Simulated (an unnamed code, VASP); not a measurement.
# GeSe2: VASP beside the unnamed code, part 2 of 2

Aim: how closely do two programs agree when they are given the same cell, functional and k mesh? Of the first pair: The structure shown is the start of the unnamed-code relaxation below; VASP solves that cell, so the two are compared at the walk's first step.

VASP 6.6.1 and the unnamed code.

So far: The starting structure; the unnamed code: relaxation, RPBE; VASP: single point, RPBE, start cell, pair 1.

## Step 3: VASP: single point, RPBE, start cell, pair 1 (continued)

Level of this step: RPBE; plane waves and PAW (Se, Ge_d) (VASP).

Numbers of over 12 decimals in the logs are rounded to 6 here.

From OUTCAR (step 3):

```text
ion  position               nearest neighbor table
   1  0.000  0.000  0.366-   3 2.42   3 2.42
   2  0.500  0.500  0.264-   3 2.42   3 2.42
   3  0.000  0.500  0.315-   2 2.42   2 2.42   1 2.42   1 2.42

  LATTYP: Found a simple tetragonal cell.
 ALAT       =     3.7726780000
 C/A-ratio  =     7.9200390280

 Subroutine GETGRP returns: Found  8 space group operations
 (whereof  4 operations were pure point group operations)

The static configuration has the point symmetry C_2v.
 The point group associated with its full space group is D_2d.

 Found     10 irreducible k-points:

   k-points           NKPTS =     10   k-points in BZ     NKDIM =     10   number of bands    NBANDS=     19

   dimension x,y,z NGX =    28 NGY =   28 NGZ =  200
   dimension x,y,z NGXF=    56 NGYF=   56 NGZF=  400

   ENCUT  =  410.0 eV  30.13 Ry    5.49 a.u.   6.23  6.23 49.33*2*pi/ulx,y,z

   NELECT =      26.0000    total number of electrons

 k-points in reciprocal lattice and weights: Automatic mesh
   0.00000000  0.00000000  0.00000000       0.028
   0.16666667  0.00000000  0.00000000       0.111
   0.33333333  0.00000000  0.00000000       0.111
   0.50000000  0.00000000  0.00000000       0.056
   0.16666667  0.16666667  0.00000000       0.111
   0.33333333  0.16666667  0.00000000       0.222
   0.50000000  0.16666667  0.00000000       0.111
   0.33333333  0.33333333  0.00000000       0.111
   0.50000000  0.33333333  0.00000000       0.111
   0.50000000  0.50000000  0.00000000       0.028

 dipolmoment           0.000000      0.000000      0.000000 electrons x Angstroem

 average (electrostatic) potential at core
       1 -61.7514       2 -61.7514       3 -83.7193

 E-fermi :  -3.2052

 k-point     1 :       0.0000    0.0000    0.0000
  band No.  band energies     occupation
    ...
      9      -6.4685      2.00000
     10      -6.4685      2.00000
     11      -5.5455      2.00000
     12      -3.8944      2.00000
     13      -3.8944      2.00000
     14      -2.9345      0.00887
     15      -2.0242      0.00000
     16       0.8797      0.00000
     17       1.0395      0.00000
     18       1.4578      0.00000
    ...

 k-point     2 :       0.1667    0.0000    0.0000
  band No.  band energies     occupation
    ...
      9      -7.2764      2.00000
     10      -6.3675      2.00000
     11      -5.6701      2.00000
     12      -4.4973      2.00000
     13      -3.8101      1.99999
     14      -2.6242      0.00002
     15      -0.7546      0.00000
     16       0.5004      0.00000
     17       1.2727      0.00000
     18       1.2923      0.00000
    ...

 k-point     3 :       0.3333    0.0000    0.0000
  band No.  band energies     occupation
    ...
      9      -7.6948      2.00000
     10      -6.3035      2.00000
     11      -6.1490      2.00000
     12      -5.0555      2.00000
     13      -3.6246      1.99954
     14      -2.6381      0.00002
     15       0.0326      0.00000
     16       0.8514      0.00000
     17       1.0382      0.00000
     18       2.0566      0.00000
    ...

  Total       -0.0132428     -0.0132428      0.3752389      0.0000000      0.0000000      0.0000000
  in kB       -0.0498902     -0.0498902      1.4136499      0.0000000      0.0000000      0.0000000
  external PRESSURE =       0.4379565 kB  Pullay stress =       0.0000000 kB

  energy-cutoff  :      410.00
  volume of cell :      425.28
      direct lattice vectors                 reciprocal lattice vectors
     3.772678000  0.000000000  0.000000000     0.265063703  0.000000000  0.000000000
     0.000000000  3.772678000  0.000000000     0.000000000  0.265063703  0.000000000
     0.000000000  0.000000000 29.879757000     0.000000000  0.000000000  0.033467474

 POSITION                                       TOTAL-FORCE (eV/Angst)
 -----------------------------------------------------------------------------------
      0.00000      0.00000     10.92493         0.000000      0.000000      0.145931
      1.88634      1.88634      7.88505         0.000000      0.000000     -0.145931
      0.00000      1.88634      9.40499         0.000000      0.000000      0.000000
 -----------------------------------------------------------------------------------
    total drift:                               -0.000000      0.000000      0.000014

  FREE ENERGIE OF THE ION-ELECTRON SYSTEM (eV)
  ---------------------------------------------------
  free  energy   TOTEN  =       -11.3326377581 eV

  energy  without entropy=      -11.3324553153  energy(sigma->0) =      -11.33254654

 vacuum level on the upper side and lower side of the slab         1.482         1.482

 total charge
# of ion       s       p       d       tot
------------------------------------------
    1        1.476   2.311   0.028   3.816
    2        1.476   2.311   0.028   3.816
    3        1.098   1.082  10.086  12.266
--------------------------------------------------
tot          4.051   5.704  10.142  19.898

[... 3 further parts left out ...]
```

## Step 4: Differences

Known differences besides the potentials themselves: the unnamed code cuts the interaction across the vacuum, VASP repeats the sheet with a dipole correction (LDIPOL); the data sets hold 46 valence electrons in the unnamed code (on its default PAW (the set named soft_2) files) and 26 in VASP; the cutoff is 420 eV in the unnamed code and 410 eV in VASP; the unnamed code makes its cores anew for this functional, VASP keeps those of its PBE data sets. Total energies have different zeros and are not compared.

Forces (eV/Å; atoms numbered as in POSCAR):

```tsv
atom	unnamed code x, y, z	VASP x, y, z
Se1	0.000, 0.000, 0.137	0.000, 0.000, 0.146
Se2	0.000, 0.000, -0.137	0.000, 0.000, -0.146
Ge3	0.000, 0.000, 0.000	0.000, 0.000, 0.000
```

The forces differ by 4.3 meV/Å r.m.s., which is 6.3 % of the r.m.s. force of 0.069 eV/Å (both taken over all components). Where the cell holds vacuum, a pressure given here is an average over it and none of the material.

## Step 5: unnamed code: relaxation, RPBE

This run makes the geometry at which the two programs are then compared.

The structure compared here is the end of the unnamed-code relaxation.

This is the run of step 2 again, met here at its other cell.

## Step 6: VASP: single point, RPBE, relaxed cell, pair 2

The same cell, functional, mesh and smearing now go to VASP, with its own data sets.

Contents of INCAR:

```
SYSTEM = GeSe2
PREC = Accurate
ENCUT = 410
EDIFF = 1E-06
NELM = 120
ISMEAR = -1
SIGMA = 0.05
LREAL = .FALSE.
ALGO = Normal
GGA = RP
NBANDS = 19
LORBIT = 11
LWAVE = .FALSE.
LCHARG = .FALSE.
ISIF = 2
LDIPOL = .TRUE.
IDIPOL = 3
DIPOL = 0.5 0.5 0.315
LVHAR = .TRUE.
LASPH = .TRUE.
GGA_COMPAT = .FALSE.
EFERMI = MIDGAP
NELMDL = -8
```

Contents of POSCAR:

```
GeSe2
1.0
    3.7663180101      0.0000000000      0.0000000000
    0.0000000000      3.7663180101      0.0000000000
    0.0000000000      0.0000000000     29.8797567440
Se Ge
2 1
Direct
    0.0000000000      0.0000000000      0.3660925153
    0.5000000000      0.5000000000      0.2634297295
    0.0000000000      0.5000000000      0.3147611224
```

Contents of KPOINTS:

```
Automatic mesh
0
Gamma
6 6 1
0 0 0
```

The projector-augmented-wave data sets are Se and Ge_d (PBE family, release 64).

Run with:

```sh
$ mpirun -np 1 vasp_std
```

Output:

```text
[banner, memory and clock lines left out]
running    1 mpi-ranks, on    1 nodes
[...]
[... a notice as in an earlier step ...]

 LDA part: xc-table for (Slater+PW92), standard interpolation
 POSCAR, INCAR and KPOINTS ok, starting setup
[...]
entering main loop
       N       E                     dE             d eps       ncg     rms          rms(c)
DAV:   1     0.162067127618E+03    0.16207E+03   -0.97520E+03   452   0.971E+02
DAV:   2     0.102353290331E+02   -0.15183E+03   -0.14915E+03   529   0.205E+02
DAV:   3    -0.110268249045E+02   -0.21262E+02   -0.21220E+02   521   0.926E+01
DAV:   4    -0.115922571685E+02   -0.56543E+00   -0.56479E+00   503   0.210E+01
[...]
DAV:  23    -0.113346619725E+02   -0.25167E-05   -0.32611E-08   361   0.754E-04    0.125E-04
DAV:  24    -0.113346630990E+02   -0.11265E-05   -0.10267E-08   369   0.433E-04    0.645E-05
DAV:  25    -0.113346637699E+02   -0.67083E-06   -0.68324E-09   358   0.381E-04
   1 F= -.11334664E+02 E0= -.11334566E+02  d E =-.196168E-03
```

Hardware: 1 MPI rank of Intel Xeon Platinum 8559C (Emerald Rapids), shared host.

OUTCAR, selected parts (step 6):

```text
  Total       -0.0540113     -0.0540113     -0.0403204      0.0000000      0.0000000      0.0000000
  in kB       -0.2041662     -0.2041662     -0.1524137      0.0000000      0.0000000      0.0000000
  external PRESSURE =      -0.1869153 kB  Pullay stress =       0.0000000 kB

 POSITION                                       TOTAL-FORCE (eV/Angst)
 -----------------------------------------------------------------------------------
      0.00000      0.00000     10.93876         0.000000      0.000000      0.009159
      1.88316      1.88316      7.87122         0.000000      0.000000     -0.009159
      0.00000      1.88316      9.40499         0.000000      0.000000      0.000000
 -----------------------------------------------------------------------------------
    total drift:                               -0.000000      0.000000      0.000003

  FREE ENERGIE OF THE ION-ELECTRON SYSTEM (eV)
  ---------------------------------------------------
  free  energy   TOTEN  =       -11.3346637699 eV

  energy  without entropy=      -11.3344676023  energy(sigma->0) =      -11.33456569

[... 1 part as in an earlier step ...]

[... 2 further parts left out ...]
[key lines of the parts left out:]
E-fermi :  -3.1741
```

## Step 7: Differences

What differs besides the data sets and the points named for the pairs above, as far as they apply: the data sets hold 46 valence electrons in the unnamed code (on its default PAW (the set named soft_2) files) and 26 in VASP. Total energies have different zeros and are not compared.

Compared:

```tsv
quantity	unnamed code	VASP	difference
gap on the k mesh (eV)	0.573	0.577	-0.003
```

The largest component of a force difference here is 9 meV/Å. A gap on the mesh is an upper bound, since the band edges may lie between its points. Where the cell holds vacuum, a pressure given here is an average over it and none of the material.

## Step 8: What came out

| Property | Result |
| --- | --- |
| r.m.s. force difference (single point, RPBE, start cell, pair 1) | 4.3 meV/Å |
| difference in gap on the k mesh (single point, RPBE, relaxed cell, pair 2) | -0.0032 eV |

The r.m.s. force difference is 4.3 meV/Å (single point, RPBE, start cell, pair 1), within the 12 meV/Å picked in this series as the mark of a large difference. The data sets hold unlike numbers of valence electrons (46 in the unnamed code and 26 in VASP), so part of the differences may come from the potentials. Such differences can come from data sets, numerical settings and the points named under the comparisons, not from the functional's error against experiment.

[Lines on the potential files, build, host, timing and source positions are cut from VASP's logs without a mark.]

[Logs are printed without paths, hosts, clocks, repeated set-up lines and the standing remarks that a program may print on its own settings, such as how far it seeks lower states.]

[Hosts, paths, dates, database ids (printed as entryN), source tags and the programs' standing remarks are cut or masked in the printed files.]

[VASP runs that did not converge can be left out without a line of their own.]
